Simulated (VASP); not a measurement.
**A single sheet of MgAl2S4: relaxation and electronic structure**

Wanted: how a single sheet of MgAl2S4 relaxes, and what it costs to take an electron out.

Calculated with VASP 6.6.1; PBEsol; plane waves and PAW (S, Al, Mg).

This is a report of a sequence of runs, with most program output left out.

**1. The starting structure**

The cell holds 7 atoms: 4 S, 2 Al and 1 Mg. Its edges and angles: a = 3.715 Å, b = 3.715 Å, c = 24.038 Å, α = 90.0°, β = 90.0°, γ = 120.0°. It derives from MgAl2S4. 1 sheet cut from a layered arrangement of the crystal. Vacuum lies along c.

Structure file:

```xyz
7
Lattice="3.7152 0.0000 0.0000 -1.8576 3.2175 0.0000 0.0000 0.0000 24.0384" Properties=species:S:1:pos:R:3
S     1.8576    1.0725   16.5384
S     0.0000    2.1450   13.4003
S     0.0000    0.0000   10.6380
S     1.8576    1.0725    7.5000
Al    0.0000    2.1450   15.5707
Al    0.0000    0.0000    8.4677
Mg    1.8576    1.0725   12.0192
```

**2. Relaxing the slab**

All atoms relax at the fixed cell.

INCAR

```
SYSTEM = MgAl2S4
PREC = Normal
ENCUT = 300
EDIFF = 1E-05
NELM = 120
ISMEAR = 0
SIGMA = 0.05
LREAL = .FALSE.
ALGO = Fast
GGA = PS
NBANDS = 23
LORBIT = 11
LWAVE = .FALSE.
LCHARG = .FALSE.
KPAR = 4
IBRION = 2
NSW = 40
ISIF = 2
EDIFFG = -0.03
POTIM = 0.4
MAXMIX = 40
IDIPOL = 3
LDIPOL = .TRUE.
DIPOL = 0.5 0.5 0.5
```

POSCAR

```
MgAl2S4
1.0
    3.7152318600      0.0000000000      0.0000000000
   -1.8576159300      3.2174851720      0.0000000000
    0.0000000000      0.0000000000     24.0383722454
S Al Mg
4 2 1
Direct
    0.6666666670      0.3333333330      0.6879988410
    0.3333333330      0.6666666670      0.5574561320
    0.0000000000      0.0000000000      0.4425438680
    0.6666666670      0.3333333330      0.3120011590
    0.3333333330      0.6666666670      0.6477432610
    0.0000000000      0.0000000000      0.3522567390
    0.6666666670      0.3333333330      0.5000000000
```

KPOINTS

```
Automatic mesh
0
Gamma
9 9 1
0 0 0
```

Potentials, in the order of the species: S, Al and Mg (PBE family, release 64).

Started as:

```
> mpirun -np 4 vasp_std
```

It took 32 s on 4 MPI ranks of Intel Xeon Platinum 8488C (Sapphire Rapids), shared host; peak memory 0.77 GiB.

The gap is read on the k-mesh alone, so it is an upper bound where the band edges lie off the mesh. The PAW data sets were made with PBE, which is usual practice but a small mismatch for other functionals. The run keeps the 12 symmetry operations of its start, so it cannot find a distortion of lower symmetry.

The steps of the relaxation:

| step | energy less that of the first step (eV) | largest force (eV/Å) |
| --- | --- | --- |
| 1 | 0.0000 | 0.0806 |
| 2 | -0.0008 | 0.0635 |
| 3 | -0.0022 | 0.1573 |
| 4 | -0.0026 | 0.1452 |
| 5 | -0.0038 | 0.1029 |
| 6 | -0.0054 | 0.0203 |

The atoms that moved most (Å):

| atom | dx | dy | dz | length |
| --- | --- | --- | --- | --- |
| S4 | 0.000 | 0.000 | 0.027 | 0.027 |
| S1 | 0.000 | 0.000 | -0.027 | 0.027 |
| Al5 | 0.000 | 0.000 | -0.020 | 0.020 |
| Al6 | 0.000 | 0.000 | 0.020 | 0.020 |
| S2 | 0.000 | 0.000 | -0.017 | 0.017 |
| S3 | 0.000 | 0.000 | 0.017 | 0.017 |

Final coordinates:

```cif
data_structure
_symmetry_space_group_name_H-M 'P 1'
_symmetry_Int_Tables_number 1
_cell_length_a 3.7152
_cell_length_b 3.7152
_cell_length_c 24.0384
_cell_angle_alpha 90.000
_cell_angle_beta 90.000
_cell_angle_gamma 120.000
_cell_volume 287.35
loop_
_atom_site_label
_atom_site_type_symbol
_atom_site_fract_x
_atom_site_fract_y
_atom_site_fract_z
_atom_site_occupancy
S1 S 0.66667 0.33333 0.68687 1
S2 S 0.33333 0.66667 0.55677 1
S3 S 0.00000 0.00000 0.44323 1
S4 S 0.66667 0.33333 0.31313 1
Al5 Al 0.33333 0.66667 0.64691 1
Al6 Al 0.00000 0.00000 0.35309 1
Mg7 Mg 0.66667 0.33333 0.50000 1
```

This step gave:

```
electronic cycles                               : 44
electrons                                       : 32
free energy (TOTEN)                             : -35.58 eV
Fermi energy                                    : -0.5239 eV
labelled metallic, from the levels on this mesh : no
dipole moment                                   : 0, 0, -2.00e-6 e·Å
gap on the k-mesh                               : 2.040 eV
least direct gap on the k-mesh                  : 2.040 eV
```

The run ended after 6 ionic steps, 0.005 eV below its first step, once the forces on the free atoms met EDIFFG = -0.03.

Only the dipole across the slab is computed (IDIPOL = 3); zeros along the plane are no results.

**3. Vacuum level and density of states**

A static run writes the electrostatic potential without exchange and correlation (LVHAR), which is flat in the vacuum and gives the level to count from. The dipole correction cancels the field that unlike faces would set up across the vacuum.

INCAR

```
SYSTEM = MgAl2S4
PREC = Normal
ENCUT = 300
EDIFF = 1E-06
NELM = 120
ISMEAR = 0
SIGMA = 0.05
LREAL = .FALSE.
ALGO = Fast
GGA = PS
NBANDS = 34
LORBIT = 11
LWAVE = .FALSE.
LCHARG = .TRUE.
IDIPOL = 3
LDIPOL = .TRUE.
DIPOL = 0.5 0.5 0.5
LVHAR = .TRUE.
LVACPOTAV = .TRUE.
LELF = .TRUE.
NEDOS = 1500
```

POSCAR

```
MgAl2S4
1.0
    3.7152318600      0.0000000000      0.0000000000
   -1.8576159300      3.2174851720      0.0000000000
    0.0000000000      0.0000000000     24.0383722454
S Al Mg
4 2 1
Direct
    0.6666666670      0.3333333330      0.6868666734
    0.3333333330      0.6666666670      0.5567691907
    0.0000000000      0.0000000000      0.4432308093
    0.6666666670      0.3333333330      0.3131333266
    0.3333333330      0.6666666670      0.6469076187
    0.0000000000      0.0000000000      0.3530923813
    0.6666666670      0.3333333330      0.5000000000
```

KPOINTS is that of step 2.

KPOINTS_OPT

```
Line mode
14
Line-mode
Reciprocal
  0.00000000   0.00000000   0.00000000 GAMMA
  0.50000000   0.00000000   0.00000000 M

  0.50000000   0.00000000   0.00000000 M
  0.33333333   0.33333333   0.00000000 K

  0.33333333   0.33333333   0.00000000 K
  0.00000000   0.00000000   0.00000000 GAMMA
```

Started as:

```
> mpirun -np 4 vasp_std
```

Wall time 49 s (4 MPI ranks); peak memory 0.6 GiB.

Numbers from this step:

* electronic cycles: 23
* Fermi energy: -0.5617 eV
* least gap on mesh and path: 2.039 eV
* least direct gap on mesh and path: 2.039 eV
* dipole moment: 0, 0, -3.00e-6 e·Å
* vacuum levels: 4.629, 4.629 eV
* ionisation potentials of the upper and lower face: 5.403, 5.403 eV
* electron affinities of the upper and lower face: 3.364, 3.364 eV

The electronic bands at the labelled points (eV, zero at the valence-band top; v1 is the highest filled band, c1 the lowest empty one):

| point | v4 | v3 | v2 | v1 | c1 | c2 | c3 | c4 |
| --- | --- | --- | --- | --- | --- | --- | --- | --- |
| Γ | -0.43 | -0.43 | 0.00 | 0.00 | 2.04 | 2.27 | 4.46 | 4.79 |
| 0.46 of the way | -1.59 | -1.17 | -0.87 | -0.18 | 2.91 | 2.99 | 4.25 | 4.66 |
| M | -2.07 | -1.69 | -1.30 | -0.47 | 2.06 | 2.12 | 3.27 | 3.77 |
| 0.46 of the way | -2.00 | -1.96 | -1.55 | -0.95 | 2.93 | 3.18 | 3.75 | 4.08 |
| K | -2.21 | -1.81 | -1.81 | -1.48 | 3.60 | 3.60 | 4.67 | 4.67 |
| 0.46 of the way | -1.78 | -1.74 | -1.04 | -0.67 | 3.80 | 3.81 | 4.23 | 4.30 |
| Γ | -0.43 | -0.43 | 0.00 | 0.00 | 2.04 | 2.27 | 4.46 | 4.79 |

Of the projections kept (S, Al, Mg), the largest for each band there; the rest of the weight can lie on other orbitals:

| point | v4 | v3 | v2 | v1 | c1 | c2 | c3 | c4 |
| --- | --- | --- | --- | --- | --- | --- | --- | --- |
| Γ | S 0.97 | S 0.97 | S 0.96 | S 0.96 | S 0.55 | S 0.55 | S 0.60 | S 0.68 |
| M | S 0.94 | S 0.92 | S 0.94 | S 0.98 | Al 0.58 | Al 0.65 | S 0.46 | S 0.56 |
| K | S 0.92 | S 0.91 | S 0.91 | S 0.95 | S 0.55 | S 0.55 | S 0.58 | S 0.58 |
| Γ | S 0.97 | S 0.97 | S 0.96 | S 0.96 | S 0.55 | S 0.55 | S 0.60 | S 0.68 |

The density of states has structure finer than the step of the table below, so its rows give means over 1 eV, whole bins alone (the curve runs from -12.0 to 10.0 eV). Peaks (eV: height): total -11.3: 13.9, -3.7: 12.9, -3.3: 12.4, 5.4: 12.8; S s -12.0: 1.93, -11.5: 4.50, -11.3: 8.98; S p -3.7: 4.89, -3.3: 4.72, -2.7: 3.97, -2.1: 5.03; Al s -6.3: 0.780, -6.1: 1.36, 3.4: 0.758, 4.2: 0.698; Al p 5.4: 0.76, 5.9: 0.666, 6.1: 1.08, 6.5: 0.734.

The density of states by energy, zero at the valence-band top; means over each step; values in states/eV/cell:

| energy (eV) | total | S s | S p | Al s | Al p | Mg s | Mg p |
| --- | --- | --- | --- | --- | --- | --- | --- |
| -11 | 1.96 | 1.26 | 0.00740 | 0.0259 | 0.0200 | 0.00111 | 0.00460 |
| -10 | 0 | 0 | 0 | 0 | 0 | 0 | 0 |
| -9 | 0 | 0 | 0 | 0 | 0 | 0 | 0 |
| -8 | 0 | 0 | 0 | 0 | 0 | 0 | 0 |
| -7 | 0 | 0 | 0 | 0 | 0 | 0 | 0 |
| -6 | 2.74 | 0.0746 | 0.751 | 0.382 | 0.0393 | 0.00638 | 0.00320 |
| -5 | 1.44 | 0.0654 | 0.432 | 0.125 | 0.0377 | 0.0104 | 0.00211 |
| -4 | 5.06 | 0.0678 | 1.83 | 0.0630 | 0.221 | 0.0583 | 0.0229 |
| -3 | 5.07 | 0.0725 | 2.13 | 0.0267 | 0.211 | 0.0274 | 0.0132 |
| -2 | 5.11 | 0.0326 | 2.36 | 0.0252 | 0.104 | 0.0231 | 0.0475 |
| -1 | 3.45 | 0.0140 | 1.69 | 0.00438 | 0.0214 | 0.00398 | 0.0357 |
| 0 | 1.16 | 0.00248 | 0.623 | 3.9e-5 | 0.00541 | 7.5e-4 | 0.00672 |
| 1 | 0 | 0 | 0 | 0 | 0 | 0 | 0 |
| 2 | 0.543 | 0.0302 | 0.0177 | 0.0414 | 0.0372 | 0.00373 | 9.5e-4 |
| 3 | 2.87 | 0.158 | 0.259 | 0.228 | 0.169 | 0.0211 | 0.00835 |
| 4 | 3.78 | 0.114 | 0.571 | 0.351 | 0.143 | 0.0239 | 0.0172 |
| 5 | 4.80 | 0.134 | 0.378 | 0.111 | 0.357 | 0.101 | 0.0226 |
| 6 | 6.06 | 0.102 | 0.432 | 0.0354 | 0.395 | 0.0836 | 0.0554 |
| 7 | 6.51 | 0.0690 | 0.559 | 0.0338 | 0.288 | 0.0668 | 0.0557 |
| 8 | 6.01 | 0.0600 | 0.407 | 0.0392 | 0.137 | 0.0406 | 0.0987 |
| 9 | 5.99 | 0.0700 | 0.498 | 0.0202 | 0.164 | 0.0538 | 0.121 |

Zero at the Fermi level. Planar average of the electrostatic potential against height:

height (Å), planar average of the electrostatic potential (eV) and a bar from the least value:
```
      0.0        5.2 ##############################
      0.5        5.2 ##############################
      1.0        5.2 ##############################
      1.5        5.2 ##############################
      2.0        5.2 ##############################
      2.5        5.2 ##############################
      3.0        5.2 ##############################
      3.5        5.2 ##############################
      4.0        5.2 ##############################
      4.5        5.2 ##############################
      5.0        5.2 ##############################
      5.5        5.1 ##############################
      6.0        4.8 #############################
      6.5        3.5 ###########################
      7.0       -3.1 ###############
      7.5      -11.6 
      8.0      -11.5 #
      8.5      -10.5 ##
      9.0       -3.5 ###############
      9.5        2.2 #########################
     10.0        0.7 ######################
     10.5       -7.4 ########
     11.0       -6.3 ##########
     11.5       -2.0 #################
     12.0       -2.8 ################
     12.5       -2.1 #################
     13.0       -5.9 ##########
     13.5       -7.7 #######
     14.0        0.1 #####################
     14.5        2.3 #########################
     15.0       -2.8 ################
     15.5      -10.3 ###
     16.0      -11.4 #
     16.5      -11.8 
     17.0       -3.9 ##############
     17.5        3.3 ###########################
     18.0        4.8 #############################
     18.5        5.1 ##############################
     19.0        5.2 ##############################
     19.5        5.2 ##############################
     20.0        5.2 ##############################
     20.5        5.2 ##############################
     21.0        5.2 ##############################
     21.5        5.2 ##############################
     22.0        5.2 ##############################
     22.5        5.2 ##############################
     23.0        5.2 ##############################
     23.5        5.2 ##############################
```

Density of states in the PAW spheres, an atom over height of the layer and energy from the Fermi level.

Ten even steps from '0' (0.00 states/eV) to '9' (1.00 states/eV), each cell a mean:
```
0000000
0000000
0040400
0080800
0060600
2080802
4090904
5060605
6010106
7010107
9130319
8151518
3141413
3110113
0000000
1110111
2110112
5300035
1000001
0000000
0000000
0000000
```
Columns: height of the layer (Å) from 7.5 to 16.5 (not evenly spaced); rows upwards: energy from the Fermi level (eV) from -7.9 to 0.5.

Electrostatic potential energy in the ca plane at fractional y = 0.333, with atoms of S and Mg within 0.2 Å of it. With pseudopotentials it is smooth inside the atoms' cores, unlike the true potential.

Ten even steps from '0' (-27 eV) to '9' (5 eV), each cell a mean:
```
99999999999999999997657789999988766889999988
99999999999999999983002789999986323689999987
99999999999999999960000589999974101479999985
99999999999999999960000489999974101479999985
99999999999999999973001689999986323589999987
99999999999999999997546789999987656789999988
99999999999999999999887778999988888888999877
99999999999999999999887677898888999988898876
99999999999999999999887667898888999988898876
99999999999999999999887778999888888888999877
```
Columns run along c (16.0 Å, from fractional 0.00 to 0.67 of the cell; values clipped at the 3rd and 97th percentile), rows up along a (3.7 Å). Atoms in or near the plane, at fractional coordinates: S at (0.31, 0.67), Mg at (0.50, 0.67).

ELF in the ca plane at fractional y = 0.333, with atoms of S and Mg within 0.2 Å of it. It is the smooth field of the valence electrons, not physical close to the nuclei.

Values, 6 rows by 16 columns, each cell a mean:
```
0.00 0.00 0.00 0.00 0.00 0.22 0.70 0.83 0.76 0.18 0.33 0.40 0.18 0.44 0.18 0.42
0.00 0.00 0.00 0.00 0.00 0.44 0.87 0.67 0.72 0.18 0.07 0.08 0.02 0.10 0.04 0.48
0.00 0.00 0.00 0.00 0.02 0.38 0.84 0.75 0.75 0.17 0.11 0.14 0.06 0.19 0.07 0.47
0.00 0.00 0.00 0.00 0.00 0.14 0.51 0.75 0.69 0.20 0.49 0.53 0.25 0.61 0.32 0.37
0.00 0.00 0.00 0.00 0.00 0.01 0.07 0.24 0.32 0.34 0.71 0.64 0.30 0.77 0.57 0.25
0.00 0.00 0.00 0.00 0.00 0.06 0.17 0.43 0.46 0.30 0.66 0.62 0.30 0.75 0.51 0.29
```
Columns run along c (16.0 Å, from fractional 0.00 to 0.67 of the cell), rows up along a (3.7 Å). Atoms in or near the plane, at fractional coordinates: S at (0.31, 0.67), Mg at (0.50, 0.67).

Valence density in the ca plane at fractional y = 0.333, with atoms of S and Mg within 0.2 Å of it. It is the smooth field of the valence electrons, not physical close to the nuclei.

Values in units of 1e-1 e/Å³, 6 rows by 16 columns, each cell a mean:
```
0.0 0.0 0.1 2.7 7.4 2.8 0.7 1.4 0.9 1.1 1.2 0.7 4.0 7.1 1.5 0.1
0.0 0.0 0.3 6.1 7.4 4.6 0.4 0.6 0.4 0.5 0.5 0.6 6.6 7.6 3.8 0.1
0.0 0.0 0.2 5.2 8.9 4.1 0.5 0.7 0.5 0.6 0.7 0.6 6.2 8.9 3.2 0.1
0.0 0.0 0.1 1.7 5.1 2.2 0.9 1.8 1.2 1.4 1.7 0.9 3.0 4.8 1.0 0.1
0.0 0.0 0.0 0.4 1.4 1.2 1.5 3.3 1.7 2.2 3.1 1.2 1.3 1.1 0.2 0.0
0.0 0.0 0.0 0.5 1.8 1.4 1.4 3.0 1.6 2.0 2.7 1.1 1.6 1.6 0.3 0.0
```
Columns run along c (16.0 Å, from fractional 0.14 to 0.80 of the cell), rows up along a (3.7 Å). Atoms in or near the plane, at fractional coordinates: S at (0.69, 0.67), S at (0.31, 0.67), Mg at (0.50, 0.67).

The density of states holds every band computed, so its fall toward the upper end of the range is no gap.

The map of layer states is cut here 0.5 eV above the Fermi level, so it leaves out the states above that.

The vacuum level lies 5.40 eV above the highest filled level at the upper face; both faces agree, as the slab has next to no dipole.

The program found no field-free point at its default tolerance, but its printed level agrees with the flat part of the planar average.

**4. Derived quantities**

This step: slab, PBEsol; plane waves and PAW (VASP 6.6.1).

No new run; the numbers come from the runs before.

Numbers from this step:

```
ionisation potential at the upper face : 5.403 eV
```

**5. Outcome**

- ionisation potential of the slab: 5.40 eV

In words: The ionisation potential is 5.40 eV at both faces. The atom that ends on top (S) moved inwards by 0.03 Å, counted from the mean of all atoms. Semilocal band edges put the ionisation potential too low and the gap too small. The cell in the plane was kept as given and was not relaxed here. The slab has a gap, so the level below the vacuum is counted from the highest filled level.

[Lines on the potential files, build, host, timing and source positions are cut from VASP's logs without a mark.]

[Logs are printed without paths, hosts, clocks, repeated set-up lines and the standing remarks that a program may print on its own settings, such as how far it seeks lower states.]

[Hosts, paths, dates, database ids (printed as entryN), source tags and the programs' standing remarks are cut or masked in the printed files.]

[In band tables of VASP the shares of atoms and orbitals are scaled to a sum of 1 inside the atoms' spheres.]

[Runs that stopped without an error message from VASP are left out.]
